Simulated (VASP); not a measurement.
# BePH3O5 (Pna2_1) in VASP: electric field gradients with r2SCAN

Aim: the electric field gradients of BePH3O5 with r2SCAN.

Everything below comes from runs of VASP 6.6.1. Logs are shortened: lines on timing, memory, paths and dates and some standing lists are left out, and cuts for length are marked.

**1. The cell of the first run**

It takes space group Pna2_1 (No. 33, orthorhombic). Conventional cell: a = 8.705 Å, b = 8.948 Å, c = 5.169 Å, α = 90.00°, β = 90.00°, γ = 90.00°. Be (site symmetry 1) has 4 O at 1.58 to 1.80 Å within 2.1 Å. H (site symmetry 1) has 1 O at 0.98 Å within 1.3 Å. Within 1.3 Å of H (site symmetry 1) lie 1 O at 0.98 Å. H (site symmetry 1) has 1 O at 1.06 Å within 1.4 Å. P (site symmetry 1) has 4 O at 1.51 to 1.63 Å within 2.0 Å. O (site symmetry 1) has 2 H at 0.98 Å within 1.3 Å. O (site symmetry 1) has 1 P at 1.51 Å and 1 Be at 1.58 Å within 2.0 Å. O (site symmetry 1) has 1 P at 1.53 Å and 1 Be at 1.58 Å within 2.0 Å.

**2. Electric field gradients, r2SCAN**

File POSCAR:

```
BePH3O5
1.0
    8.7051760000      0.0000000000      0.0000000000
    0.0000000000      8.9483540000      0.0000000000
    0.0000000000      0.0000000000      5.1685120000
Be H P O
4 12 4 20
Direct
    0.1665380000      0.8993080000      0.5154960000
    0.3334620000      0.3993080000      0.0154960000
    0.6665380000      0.6006920000      0.5154960000
    0.8334620000      0.1006920000      0.0154960000
    0.0147670000      0.7231980000      0.2347880000
    0.0584880000      0.6152750000      0.0111970000
    0.1577730000      0.4211680000      0.6716250000
    0.3422270000      0.9211680000      0.1716250000
    0.4415120000      0.1152750000      0.5111970000
    0.4852330000      0.2231980000      0.7347880000
    0.5147670000      0.7768020000      0.2347880000
    0.5584880000      0.8847250000      0.0111970000
    0.6577730000      0.0788320000      0.6716250000
    0.8422270000      0.5788320000      0.1716250000
    0.9415120000      0.3847250000      0.5111970000
    0.9852330000      0.2768020000      0.7347880000
    0.1873210000      0.0833240000      0.9810250000
    0.3126790000      0.5833240000      0.4810250000
    0.6873210000      0.4166760000      0.9810250000
    0.8126790000      0.9166760000      0.4810250000
    0.9714000000      0.6690370000      0.0871590000
    0.0151740000      0.1030410000      0.0021380000
    0.2384290000      0.9930380000      0.7457580000
    0.2448060000      0.9849830000      0.2289420000
    0.2279970000      0.7315170000      0.4900830000
    0.2720030000      0.2315170000      0.9900830000
    0.2551940000      0.4849830000      0.7289420000
    0.2615710000      0.4930380000      0.2457580000
    0.4848260000      0.6030410000      0.5021380000
    0.5286000000      0.1690370000      0.5871590000
    0.4714000000      0.8309630000      0.0871590000
    0.5151740000      0.3969590000      0.0021380000
    0.7384290000      0.5069620000      0.7457580000
    0.7448060000      0.5150170000      0.2289420000
    0.7279970000      0.7684830000      0.4900830000
    0.7720030000      0.2684830000      0.9900830000
    0.7551940000      0.0150170000      0.7289420000
    0.7615710000      0.0069620000      0.2457580000
    0.9848260000      0.8969590000      0.5021380000
    0.0286000000      0.3309630000      0.5871590000
```

File INCAR.step1:

```
PREC = Accurate
ENCUT = 520
ISMEAR = -1
SIGMA = 0.02
LREAL = Auto
LASPH = True
NELM = 100
NBANDS = 106
GGA = PE
ALGO = Normal
EDIFF = 1E-4
LWAVE = True
LCHARG = False
```

File INCAR.step2:

```
PREC = Accurate
ENCUT = 520
EDIFF = 1E-8
ISMEAR = -1
SIGMA = 0.02
LREAL = Auto
LASPH = True
NELM = 100
ALGO = Normal
ISIF = 2
LWAVE = False
LCHARG = False
METAGGA = R2SCAN
LMIXTAU = True
LEFG = True
NBANDS = 106
ISTART = 1
```

File KPOINTS:

```
regular mesh
0
Gamma
  3 3 4
```

Potentials or basis: VASP PAW PBE potentials, release 64 (Be, H, P, O).

Started as:

```sh
$ cat potpaw_PBE.64/Be/POTCAR potpaw_PBE.64/H/POTCAR potpaw_PBE.64/P/POTCAR potpaw_PBE.64/O/POTCAR > POTCAR
$ cp INCAR.step1 INCAR
$ mpirun -np 1 vasp_std > vasp.out
$ cp INCAR.step2 INCAR
$ mpirun -np 1 vasp_std > vasp.out
```

OUTCAR:

```text
PREC = Accurate
   ENCUT = 520
   EDIFF = 1E-8
   ISMEAR = -1
   LREAL = Auto
   LASPH = True
   NELM = 100
   ISIF = 2
   METAGGA = R2SCAN
   ISTART = 1

 ion  position               nearest neighbor table
   1  0.167  0.899  0.515-  39 1.58  23 1.58  25 1.60  24 1.80
   2  0.333  0.399  0.015-  32 1.58  28 1.58  26 1.60  27 1.80
   3  0.667  0.601  0.515-  29 1.58  33 1.58  35 1.60  34 1.80
   4  0.833  0.101  0.015-  22 1.58  38 1.58  36 1.60  37 1.80
   5  0.015  0.723  0.235-  21 0.98
   6  0.058  0.615  0.011-  21 0.98
   7  0.158  0.421  0.672-  27 1.06
   8  0.342  0.921  0.172-  24 1.06
   9  0.442  0.115  0.511-  30 0.98
  10  0.485  0.223  0.735-  30 0.98
  11  0.515  0.777  0.235-  31 0.98
  12  0.558  0.885  0.011-  31 0.98
  13  0.658  0.079  0.672-  37 1.06
  14  0.842  0.579  0.172-  34 1.06
  15  0.942  0.385  0.511-  40 0.98
  16  0.985  0.277  0.735-  40 0.98
  17  0.187  0.083  0.981-  22 1.51  26 1.52  23 1.53  24 1.63
[... 9 lines left out ...]
  27  0.255  0.485  0.729-   7 1.06  18 1.63   2 1.80
  28  0.262  0.493  0.246-  18 1.53   2 1.58
  29  0.485  0.603  0.502-  18 1.51   3 1.58
  30  0.529  0.169  0.587-  10 0.98   9 0.98
  31  0.471  0.831  0.087-  11 0.98  12 0.98
  32  0.515  0.397  0.002-  19 1.51   2 1.58
  33  0.738  0.507  0.746-  19 1.53   3 1.58
  34  0.745  0.515  0.229-  14 1.06  19 1.63   3 1.80
  35  0.728  0.768  0.490-  20 1.52   3 1.60
  36  0.772  0.268  0.990-  19 1.52   4 1.60
  37  0.755  0.015  0.729-  13 1.06  20 1.63   4 1.80
  38  0.762  0.007  0.246-  20 1.53   4 1.58
  39  0.985  0.897  0.502-  20 1.51   1 1.58
  40  0.029  0.331  0.587-  16 0.98  15 0.98

  LATTYP: Found a simple orthorhombic cell.
 ALAT       =     5.1685120000
 B/A-ratio  =     1.6842712177
 C/A-ratio  =     1.7313211230

  Lattice vectors:

 A1 = (   0.0000000000,   0.0000000000,   5.1685120000)
 A2 = (   8.7051760000,   0.0000000000,   0.0000000000)
 A3 = (   0.0000000000,   8.9483540000,   0.0000000000)

Analysis of symmetry for initial positions (statically):
=====================================================================
 Subroutine PRICEL returns:
 Original cell was already a primitive cell.

 Routine SETGRP: Setting up the symmetry group for a
 simple orthorhombic supercell.

 Subroutine GETGRP returns: Found  4 space group operations
 (whereof  1 operations were pure point group operations)
 out of a pool of  8 trial point group operations.

The static configuration has the point symmetry C_1 .
 The point group associated with its full space group is C_2v.

Analysis of symmetry for dynamics (positions and initial velocities):
=====================================================================
 Subroutine PRICEL returns:
 Original cell was already a primitive cell.

 Routine SETGRP: Setting up the symmetry group for a
 simple orthorhombic supercell.

 Subroutine GETGRP returns: Found  4 space group operations
 (whereof  1 operations were pure point group operations)
 out of a pool of  8 trial point group operations.

The dynamic configuration has the point symmetry C_1 .
 The point group associated with its full space group is C_2v.

 Subroutine INISYM returns: Found  4 space group operations
 (whereof  1 operations are pure point group operations),
 and found     1 'primitive' translations

----------------------------------------------------------------------------------------

                                     Primitive cell

  volume of cell :     402.6116

  direct lattice vectors                    reciprocal lattice vectors
     8.705176000  0.000000000  0.000000000     0.114874185  0.000000000  0.000000000
     0.000000000  8.948354000  0.000000000     0.000000000  0.111752396  0.000000000
     0.000000000  0.000000000  5.168512000     0.000000000  0.000000000  0.193479284

  length of vectors
     8.705176000  8.948354000  5.168512000     0.114874185  0.111752396  0.193479284

  position of ions in fractional coordinates (direct lattice)
     0.166538000  0.899308000  0.515496000
     0.333462000  0.399308000  0.015496000
[... 147 lines left out ...]
   ISYM   =      2    0-nonsym 1-usesym 2-fastsym
   POTIM  = 0.5000    time-step for ionic-motion
   TEBEG  =    0.0;   TEEND  =   0.0 temperature during run
   PSTRESS=    0.0 pullay stress
   NELECT =     160.0000    total number of electrons
   NUPDOWN=      -1.0000    fix difference up-down
   EMIN   =  10.00;   EMAX   =-10.00  energy-range for DOS
   EFERMI =   0.00;   METHOD = LEGACY
   ISMEAR =    -1;   SIGMA  =   0.02  broadening in eV -4-tet -1-fermi 0-gaus
   EFERMI_NEDOS =   21; number of points for ismear=-14 and -15
   IALGO  =     38    algorithm
   IMIX   =      4    mixing-type and parameters
     AMIX     =   0.40;   BMIX     =  1.00
     AMIX_MAG =   1.60;   BMIX_MAG =  1.00
  volume/ion in A,a.u.               =      10.07        67.92
  Fermi-wavevector in a.u.,A,eV,Ry     =   1.203611  2.274495 19.710474  1.448679
  Thomas-Fermi vector in A             =   2.339359
   LORBIT       =      0    0 simple, 1 ext, 2 COOP (PROOUT), +10 PAW based schemes
   METAGGA = R2SCAN    functional components
   LHFCALC =     F    Hartree Fock is set to
   AEXX    =    0.0000 exact exchange contribution
   IVDW    =     0    specifies the selected vdW correction
   LEPSILON=     F    determine dielectric tensor
   LRPA    =     F    only Hartree local field effects (RPA)
 non-spin polarized calculation
  energy-cutoff  :      520.00
  volume of cell :      402.61
 maximum number of plane-waves:     10886
 NGX is ok and might be reduce to    70
   NGX = 33   NGY = 33   NGZ = 19

 number of electron     160.0000000 magnetization

 Free energy of the ion-electron system (eV)
  ---------------------------------------------------
  ext. energy  EPLUGINS =         0.00000000
  ---------------------------------------------------
  free energy    TOTEN  =      -290.51445257 eV

  energy without entropy =     -290.51445257  energy(sigma->0) =     -290.51445257

 E-fermi :  -0.2467     XC(G=0):  -9.0655

 val. band max:       -0.7832705201   @ k =   0.0000   0.0000   0.0000
 cond. band min:       4.9970422768   @ k =   0.0000   0.0000   0.0000
 fundamental gap:      5.7803127969
 Fermi energy:        -0.2467086534

 k-point     1 :       0.0000    0.0000    0.0000
  band No.  band energies     occupation
      1     -22.5090      2.00000
      2     -22.3071      2.00000
      3     -22.3058      2.00000
      4     -22.1939      2.00000
      5     -21.3455      2.00000
      6     -21.2904      2.00000
[... 1129 lines left out ...]
     91       9.2234      0.00000
     92       9.2234      0.00000
 [bands above 92 left out]

------------------------ aborting loop because EDIFF is reached ----------------------------------------

  FORCE on cell =-STRESS in cart. coord.  units (eV):
  Direction    XX          YY          ZZ          XY          YZ          ZX
  --------------------------------------------------------------------------------------
  -------------------------------------------------------------------------------------
  Total      -12.4595197    -11.7520318    -10.9439736      0.0000000      0.0000000      0.0000000
  in kB      -49.5821829    -46.7667617    -43.5511250      0.0000000      0.0000000      0.0000000
  external PRESSURE =     -46.6333565 kB  Pullay stress =       0.0000000 kB

 VOLUME and BASIS-vectors are now :
 -----------------------------------------------------------------------------
  energy-cutoff  :      520.00
  volume of cell :      402.61
      direct lattice vectors                 reciprocal lattice vectors
     8.705176000  0.000000000  0.000000000     0.114874185  0.000000000  0.000000000
     0.000000000  8.948354000  0.000000000     0.000000000  0.111752396  0.000000000
     0.000000000  0.000000000  5.168512000     0.000000000  0.000000000  0.193479284

 POSITION                                       TOTAL-FORCE (eV/Angst)
 -----------------------------------------------------------------------------------
      1.44974      8.04733      2.66435        -0.000129      0.031224      0.076728
      2.90285      3.57315      0.08009         0.000129      0.031224      0.076728
      5.80233      5.37520      2.66435        -0.000129     -0.031224      0.076728
      7.25543      0.90103      0.08009         0.000129     -0.031224      0.076728
      0.12855      6.47143      1.21350        -0.070818     -0.105278     -0.157185
      0.50915      5.50570      0.05787        -0.331654      0.180982      0.237027
[... 32 lines left out ...]
      8.57308      8.02631      2.59531        -0.629932      0.139744     -0.081870
      0.24897      2.96157      3.03474        -0.495702      0.097578      0.089237
 -----------------------------------------------------------------------------------
    total drift:                                0.000000     -0.000000     -0.004707

  FREE ENERGIE OF THE ION-ELECTRON SYSTEM (eV)
  ---------------------------------------------------
  free  energy   TOTEN  =      -290.5144525691 eV

  energy  without entropy=     -290.5144525691  energy(sigma->0) =     -290.51445257

 Electric field gradients (V/A^2)
---------------------------------------------------------------------
 ion       V_xx      V_yy      V_zz      V_xy      V_xz      V_yz
---------------------------------------------------------------------
   1      -1.110    -0.913     2.023     0.744    -2.468    -4.112
   2      -1.110    -0.913     2.023    -0.744     2.468    -4.112
   3      -1.110    -0.913     2.023    -0.744    -2.468     4.112
   4      -1.110    -0.913     2.023     0.744     2.468     4.112
   5      -8.900    -5.732    14.632    10.065    15.436    22.970
   6      14.414    -5.236    -9.178   -20.959   -17.568    14.019
[... 32 lines left out ...]
  39     100.766   -54.390   -46.377   -16.959     4.422     7.317
  40      28.689   -38.442     9.754   -21.396    23.030  -127.692
---------------------------------------------------------------------

 Electric field gradients after diagonalization (V/A^2)
 (convention: |V_zz| > |V_xx| > |V_yy|)
----------------------------------------------------------------------
 ion       V_xx      V_yy      V_zz     asymmetry (V_yy - V_xx)/ V_zz
----------------------------------------------------------------------
   1      -4.096    -1.700     5.796       0.413
   2      -4.096    -1.700     5.796       0.413
   3      -4.096    -1.700     5.796       0.413
   4      -4.096    -1.700     5.796       0.413
   5     -20.676   -16.302    36.978       0.118
   6     -21.390   -16.892    38.281       0.117
[... 32 lines left out ...]
  39     -60.498   -42.188   102.686       0.178
  40     125.752    18.557  -144.309       0.743
----------------------------------------------------------------------

           NMR quadrupolar parameters

 Cq : quadrupolar parameter    Cq=e*Q*V_zz/h
 eta: asymmetry parameters     (V_yy - V_xx)/ V_zz
 Q  : nuclear electric quadrupole moment in mb (millibarn)
----------------------------------------------------------------------
 ion       Cq(MHz)       eta       Q (mb)
----------------------------------------------------------------------
   1       0.014       0.413       1.000
   2       0.014       0.413       1.000
   3       0.014       0.413       1.000
   4       0.014       0.413       1.000
   5       0.089       0.118       1.000
   6       0.093       0.117       1.000
[... 32 lines left out ...]
  39       0.248       0.178       1.000
  40      -0.349       0.743       1.000
----------------------------------------------------------------------
```

It took 35 min on 1 thread of AMD EPYC 9R45 (Zen 5), shared host; peak memory 0.67 GiB.

Results:

* Free energy: -290.5145 eV
* Pressure: -4.7 GPa
* Largest force: 0.650 eV/Å
* Band gap on the k mesh: 5.78 eV, direct

Forces in eV/Å, atoms in the order of the input:
```
Be   0.000  0.031  0.077
Be   0.000  0.031  0.077
Be   0.000 -0.031  0.077
Be   0.000 -0.031  0.077
H   -0.071 -0.105 -0.157
H   -0.332  0.181  0.237
H    0.272  0.141  0.010
H   -0.272  0.141  0.010
H    0.332  0.181  0.237
H    0.071 -0.105 -0.157
H   -0.071  0.105 -0.157
H   -0.332 -0.181  0.237
H    0.272 -0.141  0.010
H   -0.272 -0.141  0.010
H    0.332 -0.181  0.237
H    0.071  0.105 -0.157
P   -0.041  0.077 -0.041
P    0.041  0.077 -0.041
P   -0.041 -0.077 -0.041
P    0.041 -0.077 -0.041
O    0.496 -0.098  0.089
O    0.630 -0.140 -0.082
O   -0.222  0.358  0.392
O    0.058  0.038 -0.520
O    0.279 -0.568 -0.005
O   -0.279 -0.568 -0.005
O   -0.058  0.038 -0.520
O    0.222  0.358  0.392
O   -0.630 -0.140 -0.082
O   -0.496 -0.098  0.089
O    0.496  0.098  0.089
O    0.630  0.140 -0.082
O   -0.222 -0.358  0.392
O    0.058 -0.038 -0.520
O    0.279  0.568 -0.005
O   -0.279  0.568 -0.005
O   -0.058 -0.038 -0.520
O    0.222 -0.358  0.392
O   -0.630  0.140 -0.082
O   -0.496  0.098  0.089
```

Stress tensor (GPa, compression positive):
```
-4.96  0.00  0.00
 0.00 -4.68  0.00
 0.00  0.00 -4.36
```

Electric field gradients, principal values (V/Å²):
```
atom    least   middle  greatest (by size)
1 Be   -1.700   -4.096               5.796
2 Be   -1.700   -4.096               5.796
3 Be   -1.700   -4.096               5.796
4 Be   -1.700   -4.096               5.796
 5 H  -16.302  -20.676              36.978
 6 H  -16.892  -21.390              38.281
 7 H   -4.203   -8.607              12.810
 8 H   -4.203   -8.607              12.810
 9 H  -16.892  -21.390              38.281
10 H  -16.302  -20.676              36.978
11 H  -16.302  -20.676              36.978
12 H  -16.892  -21.390              38.281
13 H   -4.203   -8.607              12.810
14 H   -4.203   -8.607              12.810
15 H  -16.892  -21.390              38.281
16 H  -16.302  -20.676              36.978
17 P  -17.782  -24.759              42.541
18 P  -17.782  -24.759              42.541
19 P  -17.782  -24.759              42.541
20 P  -17.782  -24.759              42.541
21 O   18.557  125.752            -144.309
22 O  -42.188  -60.498             102.686
23 O  -42.700  -56.934              99.633
24 O   14.044  100.440            -114.485
25 O  -49.496  -55.058             104.554
26 O  -49.496  -55.058             104.554
27 O   14.044  100.440            -114.485
28 O  -42.700  -56.934              99.633
29 O  -42.188  -60.498             102.686
30 O   18.557  125.752            -144.309
31 O   18.557  125.752            -144.309
32 O  -42.188  -60.498             102.686
33 O  -42.700  -56.934              99.633
34 O   14.044  100.440            -114.485
35 O  -49.496  -55.058             104.554
36 O  -49.496  -55.058             104.554
37 O   14.044  100.440            -114.485
38 O  -42.700  -56.934              99.633
39 O  -42.188  -60.498             102.686
40 O   18.557  125.752            -144.309
```

Caveat: without QUAD_EFG the Cq values of the log hold for a quadrupole moment of 1 mb, not for the nuclei; the PAW data sets were made with another functional, which shifts forces and pressure a little. A k mesh can miss the band edges.
